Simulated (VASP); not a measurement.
# MgCu2 (Fd-3m) in VASP: notebook

MgCu2 is run at these levels: r2SCAN; tasks: single point.

All numbers are computed with VASP 6.6.1; they aren't measurements. Logs are shortened: lines on timing, memory, paths and dates and some standing lists are left out, and cuts for length are marked.

## (1) The cell of the first run

The structure is cubic, space group Fd-3m (No. 227). Conventional cell: a = 6.958 Å, b = 6.958 Å, c = 6.958 Å, α = 90.00°, β = 90.00°, γ = 90.00°. Mg (site symmetry -43m) has 12 Cu at 2.88 Å and 4 Mg at 3.01 Å within 3.8 Å. Cu (site symmetry -3m) has 6 Cu at 2.46 Å and 6 Mg at 2.88 Å within 3.2 Å.

## (2) Single point, r2SCAN

Input file POSCAR:

```
MgCu2
1.0
    0.0000000000      3.4791226785      3.4791226785
    3.4791226785      0.0000000000      3.4791226785
    3.4791226785      3.4791226785      0.0000000000
Mg Cu
2 4
Direct
    0.0000000000      0.0000000000      0.0000000000
    0.2500000000      0.2500000000      0.2500000000
    0.6250000000      0.6250000000      0.6250000000
    0.1250000000      0.6250000000      0.6250000000
    0.6250000000      0.6250000000      0.1250000000
    0.6250000000      0.1250000000      0.6250000000
```

Input file INCAR.step1:

```
PREC = Accurate
ENCUT = 520
ISMEAR = 0
SIGMA = 0.1
LREAL = False
LASPH = True
NELM = 100
NBANDS = 33
GGA = PE
ALGO = Normal
EDIFF = 1E-4
LWAVE = True
LCHARG = False
```

Input file INCAR.step2:

```
PREC = Accurate
ENCUT = 520
EDIFF = 1E-6
ISMEAR = 0
SIGMA = 0.1
LREAL = False
LASPH = True
NELM = 100
ALGO = Normal
ISIF = 2
LWAVE = False
LCHARG = False
METAGGA = R2SCAN
LMIXTAU = True
NBANDS = 33
ISTART = 1
```

Input file KPOINTS:

```
Automatic mesh
0
Gamma
  10 10 10
```

Potentials or basis: VASP PAW PBE potentials, release 64 (Mg, Cu).

Command:

```
> cat potpaw_PBE.64/Mg/POTCAR potpaw_PBE.64/Cu/POTCAR > POTCAR
> cp INCAR.step1 INCAR
> mpirun -np 1 vasp_std > vasp.out
> cp INCAR.step2 INCAR
> mpirun -np 1 vasp_std > vasp.out
```

OUTCAR:

```text
PREC = Accurate
   ENCUT = 520
   EDIFF = 1E-6
   ISMEAR = 0
   LREAL = False
   LASPH = True
   NELM = 100
   ISIF = 2
   METAGGA = R2SCAN
   ISTART = 1

 ion  position               nearest neighbor table
   1  0.000  0.000  0.000-   3 2.88   6 2.88   3 2.88   4 2.88   3 2.88   4 2.88   6 2.88   5 2.88
                             5 2.88   4 2.88   5 2.88   6 2.88   2 3.01   2 3.01   2 3.01   2 3.01
   2  0.250  0.250  0.250-   5 2.88   3 2.88   4 2.88   6 2.88   3 2.88   4 2.88   3 2.88   6 2.88
                             5 2.88   6 2.88   5 2.88   4 2.88   1 3.01   1 3.01   1 3.01   1 3.01
   3  0.625  0.625  0.625-   4 2.46   5 2.46   6 2.46   5 2.46   6 2.46   4 2.46   1 2.88   2 2.88
                             1 2.88   2 2.88   1 2.88   2 2.88
   4  0.125  0.625  0.625-   3 2.46   5 2.46   6 2.46   3 2.46   5 2.46   6 2.46   2 2.88   1 2.88
                             2 2.88   1 2.88   1 2.88   2 2.88
   5  0.625  0.625  0.125-   3 2.46   3 2.46   4 2.46   6 2.46   6 2.46   4 2.46   1 2.88   2 2.88
                             1 2.88   2 2.88   1 2.88   2 2.88
   6  0.625  0.125  0.625-   3 2.46   5 2.46   3 2.46   4 2.46   5 2.46   4 2.46   1 2.88   2 2.88
                             1 2.88   2 2.88   1 2.88   2 2.88

  LATTYP: Found a face centered cubic cell.
 ALAT       =     6.9582453570

  Lattice vectors:

 A1 = (   0.0000000000,   3.4791226785,   3.4791226785)
 A2 = (   3.4791226785,   0.0000000000,   3.4791226785)
 A3 = (   3.4791226785,   3.4791226785,   0.0000000000)

Analysis of symmetry for initial positions (statically):
=====================================================================
 Subroutine PRICEL returns:
 Original cell was already a primitive cell.

 Routine SETGRP: Setting up the symmetry group for a
 face centered cubic supercell.

 Subroutine GETGRP returns: Found 48 space group operations
 (whereof 24 operations were pure point group operations)
 out of a pool of 48 trial point group operations.

The static configuration has the point symmetry T_d .
 The point group associated with its full space group is O_h .

Analysis of symmetry for dynamics (positions and initial velocities):
=====================================================================
 Subroutine PRICEL returns:
 Original cell was already a primitive cell.

 Routine SETGRP: Setting up the symmetry group for a
 face centered cubic supercell.

 Subroutine GETGRP returns: Found 48 space group operations
 (whereof 24 operations were pure point group operations)
 out of a pool of 48 trial point group operations.

The dynamic configuration has the point symmetry T_d .
 The point group associated with its full space group is O_h .

 Subroutine INISYM returns: Found 48 space group operations
 (whereof 24 operations are pure point group operations),
 and found     1 'primitive' translations

----------------------------------------------------------------------------------------

                                     Primitive cell

  volume of cell :      84.2247

  direct lattice vectors                    reciprocal lattice vectors
     0.000000000  3.479122679  3.479122679    -0.143714392  0.143714392  0.143714392
     3.479122679  0.000000000  3.479122679     0.143714392 -0.143714392  0.143714392
     3.479122679  3.479122679  0.000000000     0.143714392  0.143714392 -0.143714392

  length of vectors
     4.920222477  4.920222477  4.920222477     0.248920629  0.248920629  0.248920629

  position of ions in fractional coordinates (direct lattice)
     0.000000000  0.000000000  0.000000000
     0.250000000  0.250000000  0.250000000
     0.625000000  0.625000000  0.625000000
     0.125000000  0.625000000  0.625000000
     0.625000000  0.625000000  0.125000000
     0.625000000  0.125000000  0.625000000

  ion indices of the primitive-cell ions
   primitive index   ion index
                 1           1
                 2           2
                 3           3
                 4           4
                 5           5
                 6           6

----------------------------------------------------------------------------------------

 KPOINTS: Automatic mesh

Automatic generation of k-mesh.
 Grid dimensions read from file:
 generate k-points for:   10   10   10

 Generating k-lattice:

  Cartesian coordinates                     Fractional coordinates (reciprocal lattice)
    -0.014371439  0.014371439  0.014371439     0.100000000  0.000000000  0.000000000
     0.014371439 -0.014371439  0.014371439     0.000000000  0.100000000  0.000000000
     0.014371439  0.014371439 -0.014371439     0.000000000  0.000000000  0.100000000

  Length of vectors
     0.024892063  0.024892063  0.024892063

  Shift w.r.t. Gamma in fractional coordinates (k-lattice)
     0.000000000  0.000000000  0.000000000

 Subroutine IBZKPT returns following result:
 ===========================================

 Found     47 irreducible k-points:

 Following reciprocal coordinates:
[... 66 lines left out ...]
   NGX = 19   NGY = 19   NGZ = 19

 number of electron      47.9999949 magnetization

 Free energy of the ion-electron system (eV)
  ---------------------------------------------------
  ext. energy  EPLUGINS =         0.00000000
  ---------------------------------------------------
  free energy    TOTEN  =       -52.39101761 eV

  energy without entropy =      -52.37919530  energy(sigma->0) =      -52.38510646

 E-fermi :   5.7156     XC(G=0): -12.0485

 val. band max:        5.7125253594   @ k =   0.3000   0.2000   0.1000
 cond. band min:       5.7172054132   @ k =   0.3000   0.0000   0.0000
 fundamental gap:      0.0046800538
 Fermi energy:         5.7156078171

 k-point     1 :       0.0000    0.0000    0.0000
  band No.  band energies     occupation
      1      -3.4220      2.00000
      2       0.4825      2.00000
      3       1.2519      2.00000
      4       1.2519      2.00000
      5       1.2519      2.00000
      6       1.5708      2.00000
[... 25 lines left out ...]
     32      12.4042      0.00000
     33      12.4042      0.00000

 k-point     2 :       0.1000    0.0000    0.0000
  band No.  band energies     occupation
      1      -3.3222      2.00000
      2       0.5122      2.00000
      3       1.2518      2.00000
      4       1.2766      2.00000
      5       1.2766      2.00000
      6       1.5345      2.00000
[... 25 lines left out ...]
     32      11.9600      0.00000
     33      12.8478      0.00000

 k-point     3 :       0.2000    0.0000    0.0000
  band No.  band energies     occupation
      1      -3.0259      2.00000
      2       0.5774      2.00000
      3       1.2457      2.00000
      4       1.3455      2.00000
      5       1.3455      2.00000
      6       1.4161      2.00000
[... 25 lines left out ...]
     32      12.6029      0.00000
     33      13.9542      0.00000

 k-point     4 :       0.3000    0.0000    0.0000
  band No.  band energies     occupation
      1      -2.5452      2.00000
      2       0.5157      2.00000
      3       1.1314      2.00000
      4       1.3430      2.00000
      5       1.4395      2.00000
      6       1.4395      2.00000
[... 25 lines left out ...]
     32      14.5429      0.00000
     33      15.4202      0.00000

 k-point     5 :       0.4000    0.0000    0.0000
  band No.  band energies     occupation
      1      -1.9192      2.00000
      2      -0.0337      2.00000
      3       1.0682      2.00000
      4       1.4393      2.00000
      5       1.5216      2.00000
      6       1.5217      2.00000
[... 604 lines left out ...]
 k-point    22 :      -0.2000    0.2000    0.0000
  band No.  band energies     occupation
      1      -2.3829      2.00000
      2       0.6780      2.00000
      3       1.1310      2.00000
      4       1.3229      2.00000
      5       1.4251      2.00000
      6       1.4888      2.00000
[... 25 lines left out ...]
     32      13.7276      0.00000
     33      14.2807      0.00000

 k-point    23 :       0.3000    0.3000    0.0000
  band No.  band energies     occupation
      1      -2.2476      2.00000
      2       0.8465      2.00000
      3       1.0673      2.00000
      4       1.4908      2.00000
      5       1.5275      2.00000
      6       1.5275      2.00000
[... 25 lines left out ...]
     32      13.1387      0.00000
     33      13.5179      0.00000

 k-point    24 :       0.4000    0.3000    0.0000
  band No.  band energies     occupation
      1      -1.7807      2.00000
      2       0.8683      2.00000
      3       0.9573      2.00000
      4       1.3488      2.00000
      5       1.6186      2.00000
      6       1.6294      2.00000
[... 25 lines left out ...]
     32      14.0305      0.00000
     33      14.7625      0.00000

 [... further k-points ...]

------------------------ aborting loop because EDIFF is reached ----------------------------------------

  FORCE on cell =-STRESS in cart. coord.  units (eV):
  Direction    XX          YY          ZZ          XY          YZ          ZX
  --------------------------------------------------------------------------------------
  -------------------------------------------------------------------------------------
  Total        0.0947114      0.0947114      0.0947114     -0.0000000     -0.0000000     -0.0000000
  in kB        1.8016641      1.8016641      1.8016641     -0.0000000     -0.0000000     -0.0000000
  external PRESSURE =       1.8016641 kB  Pullay stress =       0.0000000 kB

 VOLUME and BASIS-vectors are now :
 -----------------------------------------------------------------------------
  energy-cutoff  :      520.00
  volume of cell :       84.22
      direct lattice vectors                 reciprocal lattice vectors
     0.000000000  3.479122679  3.479122679    -0.143714392  0.143714392  0.143714392
     3.479122679  0.000000000  3.479122679     0.143714392 -0.143714392  0.143714392
     3.479122679  3.479122679  0.000000000     0.143714392  0.143714392 -0.143714392

 POSITION                                       TOTAL-FORCE (eV/Angst)
 -----------------------------------------------------------------------------------
      0.00000      0.00000      0.00000        -0.000000     -0.000000      0.000000
      1.73956      1.73956      1.73956         0.000000     -0.000000     -0.000000
      4.34890      4.34890      4.34890        -0.000000      0.000000     -0.000000
      4.34890      2.60934      2.60934        -0.000000      0.000000     -0.000000
      2.60934      2.60934      4.34890        -0.000000      0.000000     -0.000000
      2.60934      4.34890      2.60934        -0.000000      0.000000     -0.000000
 -----------------------------------------------------------------------------------
    total drift:                                0.000000      0.000000      0.000000

  FREE ENERGIE OF THE ION-ELECTRON SYSTEM (eV)
  ---------------------------------------------------
  free  energy   TOTEN  =       -52.3910176096 eV

  energy  without entropy=      -52.3791953032  energy(sigma->0) =      -52.38510646
```

Wall time 7.9 min (1 thread of Intel Xeon Platinum 8488C (Sapphire Rapids), shared host); peak memory 0.32 GiB.

What came out:

```
Free energy            : -52.3910 eV
Pressure               : 0.2 GPa
Band gap on the k mesh : zero (bands 24 and 25 overlap by 0.92 eV)
```

Levels at points of the mesh, in eV from the Fermi level:
```
           k point  band 20  band 21  band 22  band 23  band 24  band 25  band 26  band 27  band 28  band 29
(0.00, 0.00, 0.00)    -1.62    -1.62    -0.07     0.06     0.06     0.06     3.03     3.03     3.12     3.12
(0.50, 0.00, 0.00)    -2.36    -2.36    -1.62     0.01     0.38     0.38     1.66     1.66     3.53     6.17
(0.50, 0.50, 0.00)    -2.41    -2.39    -2.39    -0.66    -0.66    -0.50    -0.50     7.35     7.35     8.30
```

Caveat: the PAW data sets were made with another functional, which shifts forces and pressure a little.

## (3) Single point, r2SCAN

POSCAR is that of step 2.

Input file INCAR.step1:

```
SYSTEM = MgCu2
PREC     = Accurate       ! precision mode
ENCUT    = 520            ! plane-wave cutoff, eV
ISMEAR   = -5             ! smearing method
SIGMA    = 0.1            ! smearing width, eV
LREAL    = .FALSE.        ! projectors in reciprocal space
LASPH    = .TRUE.         ! aspherical terms in the spheres
NELM     = 100            ! most SCF steps
LMAXMIX  = 4              ! l up to which the mixer works
GGA      = PE             ! functional
ALGO     = Normal         ! electronic algorithm
EDIFF    = 1E-4           ! SCF threshold, eV
LWAVE    = .TRUE.         ! write WAVECAR
LCHARG   = .FALSE.        ! write CHGCAR
```

Input file INCAR.step2:

```
SYSTEM = MgCu2
PREC     = Accurate       ! precision mode
ENCUT    = 520            ! plane-wave cutoff, eV
EDIFF    = 1E-6           ! SCF threshold, eV
ISMEAR   = 0              ! smearing method
SIGMA    = 0.1            ! smearing width, eV
LREAL    = .FALSE.        ! projectors in reciprocal space
LASPH    = .TRUE.         ! aspherical terms in the spheres
NELM     = 100            ! most SCF steps
ALGO     = Normal         ! electronic algorithm
ISIF     = 2              ! what is computed and relaxed
LWAVE    = .FALSE.        ! write WAVECAR
LCHARG   = .FALSE.        ! write CHGCAR
LMAXMIX  = 4              ! l up to which the mixer works
METAGGA  = R2SCAN         ! meta-GGA
LMIXTAU  = .TRUE.       
LORBIT   = 11             ! projections on sites
ISTART   = 1
```

Input file KPOINTS:

```
regular mesh
0
G
  10 10 10
  0 0 0
```

Potentials or basis: VASP PAW PBE potentials, release 64 (Mg, Cu).

Command:

```
> cat potpaw_PBE.64/Mg/POTCAR potpaw_PBE.64/Cu/POTCAR > POTCAR
> cp INCAR.step1 INCAR
> mpirun -np 1 vasp_std > vasp.out
> cp INCAR.step2 INCAR
> mpirun -np 1 vasp_std > vasp.out
```

Wall time 6.5 min (1 thread of Intel Xeon Platinum 8488C (Sapphire Rapids), shared host); peak memory 0.31 GiB.

Results (log left out):

```yaml
Free_energy: -52.3910 eV
Pressure: 0.2 GPa
Band_gap_on_the_k_mesh: zero (bands 24 and 25 overlap by 0.92 eV)
Valence_electrons_inside_the_program's_atomic_spheres: Mg 0.35; Cu 10.09
```

Levels at points of the mesh, in eV from the Fermi level:
| k point | band 21 | band 22 | band 23 | band 24 | band 25 | band 26 | band 27 | band 28 |
| --- | --- | --- | --- | --- | --- | --- | --- | --- |
| (0.00, 0.00, 0.00) | -1.62 | -0.07 | 0.06 | 0.06 | 0.06 | 3.03 | 3.03 | 3.12 |
| (0.50, 0.00, 0.00) | -2.36 | -1.62 | 0.01 | 0.38 | 0.38 | 1.66 | 1.66 | 3.53 |
| (0.50, 0.50, 0.00) | -2.39 | -2.39 | -0.66 | -0.66 | -0.50 | -0.50 | 7.35 | 7.35 |

Caveat: the PAW data sets were made with another functional, which shifts forces and pressure a little.

## (4) Single point, r2SCAN (14.46 Å³/atom)

This run uses another cell than the first one, of 14.46 Å³/atom.

POSCAR, as its differences from that of step 3:

```diff
@@ -2,5 +2,5 @@
 1.0
-    0.0000000000      3.4791226785      3.4791226785
-    3.4791226785      0.0000000000      3.4791226785
-    3.4791226785      3.4791226785      0.0000000000
+    0.0000000000      3.5135716781      3.5135716781
+    3.5135716781      0.0000000000      3.5135716781
+    3.5135716781      3.5135716781      0.0000000000
 Mg Cu
```

Input file INCAR.step1:

```
  ALGO = Normal
  EDIFF = 1E-4
  ENCUT = 520
  GGA = PE
  ISMEAR = 0
  LASPH = T
  LCHARG = F
  LREAL = F
  LWAVE = T
  NBANDS = 33
  NELM = 100
  PREC = Accurate
  SIGMA = 0.1
```

Input file INCAR.step2:

```
  ALGO = Normal
  EDIFF = 1E-6
  ENCUT = 520
  ISIF = 2
  ISMEAR = 0
  ISTART = 1
  LASPH = T
  LCHARG = F
  LMIXTAU = T
  LREAL = F
  LWAVE = F
  METAGGA = R2SCAN
  NBANDS = 33
  NELM = 100
  PREC = Accurate
  SIGMA = 0.1
```

Input file KPOINTS:

```
k-points
0
Gamma
  10 10 10
```

Command:

```
> cat potpaw_PBE.64/Mg/POTCAR potpaw_PBE.64/Cu/POTCAR > POTCAR
> cp INCAR.step1 INCAR
> mpirun -np 1 vasp_std > vasp.out
> cp INCAR.step2 INCAR
> mpirun -np 1 vasp_std > vasp.out
```

Run time: 7.9 min. Hardware: 1 thread of Intel Xeon Platinum 8488C (Sapphire Rapids), shared host; peak memory 0.32 GiB.

The run converged. Its results:

| Property | Result |
| --- | --- |
| Free energy | -52.3717 eV |
| Pressure | -2.7 GPa |
| Band gap on the k mesh | zero (bands 24 and 25 overlap by 0.94 eV) |

Levels at points of the mesh, in eV from the Fermi level:
| k point | band 22 | band 23 | band 24 | band 25 | band 26 | band 27 |
| --- | --- | --- | --- | --- | --- | --- |
| (0.00, 0.00, 0.00) | -0.04 | 0.09 | 0.09 | 0.09 | 3.03 | 3.03 |
| (0.50, 0.00, 0.00) | -1.61 | 0.00 | 0.38 | 0.38 | 1.61 | 1.61 |
| (0.50, 0.50, 0.00) | -2.35 | -0.66 | -0.66 | -0.51 | -0.51 | 7.24 |

Caveat: the PAW data sets were made with another functional, which shifts forces and pressure a little.

## (5) Single point, r2SCAN

This run uses another cell than the first one, of 14.42 Å³/atom.

POSCAR, as its differences from that of step 4:

```diff
@@ -2,5 +2,5 @@
 1.0
-    0.0000000000      3.5135716781      3.5135716781
-    3.5135716781      0.0000000000      3.5135716781
-    3.5135716781      3.5135716781      0.0000000000
+    0.0000000000      3.5105000000      3.5105000000
+    3.5105000000      0.0000000000      3.5105000000
+    3.5105000000      3.5105000000      0.0000000000
 Mg Cu
```

Input file INCAR.step1:

```
SYSTEM = MgCu2
  PREC = Accurate
  ENCUT = 520
  ISMEAR = 0
  SIGMA = 0.1
  LREAL = .FALSE.
  LASPH = .TRUE.
  NELM = 100
  NBANDS = 33
  GGA = PE
  ALGO = Normal
  EDIFF = 1E-4
  LWAVE = .TRUE.
  LCHARG = .FALSE.
```

Input file INCAR.step2:

```
SYSTEM = MgCu2
  PREC = Accurate
  ENCUT = 520
  EDIFF = 1E-7
  ISMEAR = 0
  SIGMA = 0.1
  LREAL = .FALSE.
  LASPH = .TRUE.
  NELM = 100
  ALGO = Normal
  ISIF = 2
  LWAVE = .FALSE.
  LCHARG = .TRUE.
  METAGGA = R2SCAN
  LMIXTAU = .TRUE.
  LELF = .TRUE.
  LVHAR = .TRUE.
  NBANDS = 33
  ISTART = 1
```

Input file KPOINTS:

```
Automatic mesh
0
G
  4 4 4
  0 0 0
```

Command:

```
> cat potpaw_PBE.64/Mg/POTCAR potpaw_PBE.64/Cu/POTCAR > POTCAR
> cp INCAR.step1 INCAR
> mpirun -np 1 vasp_std > vasp.out
> cp INCAR.step2 INCAR
> mpirun -np 1 vasp_std > vasp.out
```

Wall time 2.3 min (1 thread of Intel Xeon Platinum 8488C (Sapphire Rapids), shared host); peak memory 0.26 GiB.

Results (log left out):

```yaml
Free_energy: -52.1014 eV
Pressure: -1.6 GPa
Band_gap_on_the_k_mesh: zero (bands 24 and 25 overlap by 0.89 eV)
```

Levels at points of the mesh, in eV from the Fermi level:
| k point | band 20 | band 21 | band 22 | band 23 | band 24 | band 25 | band 26 | band 27 |
| --- | --- | --- | --- | --- | --- | --- | --- | --- |
| (0.00, 0.00, 0.00) | -1.53 | -1.53 | -0.01 | 0.15 | 0.15 | 0.15 | 3.09 | 3.09 |
| (0.50, 0.00, 0.00) | -2.24 | -2.24 | -1.53 | 0.06 | 0.46 | 0.46 | 1.68 | 1.68 |
| (0.50, 0.50, 0.00) | -2.28 | -2.26 | -2.26 | -0.59 | -0.59 | -0.43 | -0.43 | 7.32 |

Caveat: the k points lie up to 0.39 Å⁻¹ apart, too coarse for converged energies and pressures of a metal; the PAW data sets were made with another functional, which shifts forces and pressure a little.

## (6) Summary

```csv
cell,k mesh,gap on the mesh (eV),pressure (GPa)
"a = 4.920 Å, angles 60.0°, 6 atoms",10 × 10 × 10,none,0.2
"a = 4.969 Å, angles 60.0°, 6 atoms",10 × 10 × 10,none,-2.7
"a = 4.965 Å, angles 60.0°, 6 atoms",4 × 4 × 4,none,-1.6
```

Alike in all rows: task single point; level r2SCAN; potentials or basis VASP PAW PBE potentials, release 64 (Mg, Cu); no spin polarisation; cutoff (eV) 520; smearing gaussian 0.1 eV.

Caveats: some runs use coarse meshes; the PAW data sets were made with another functional, which shifts forces and pressure a little.

Total energies depend on the potentials used, so only differences within one code and one set of settings carry meaning.

The gap in the log of VASP goes by the Fermi energy; the results here count the filled bands.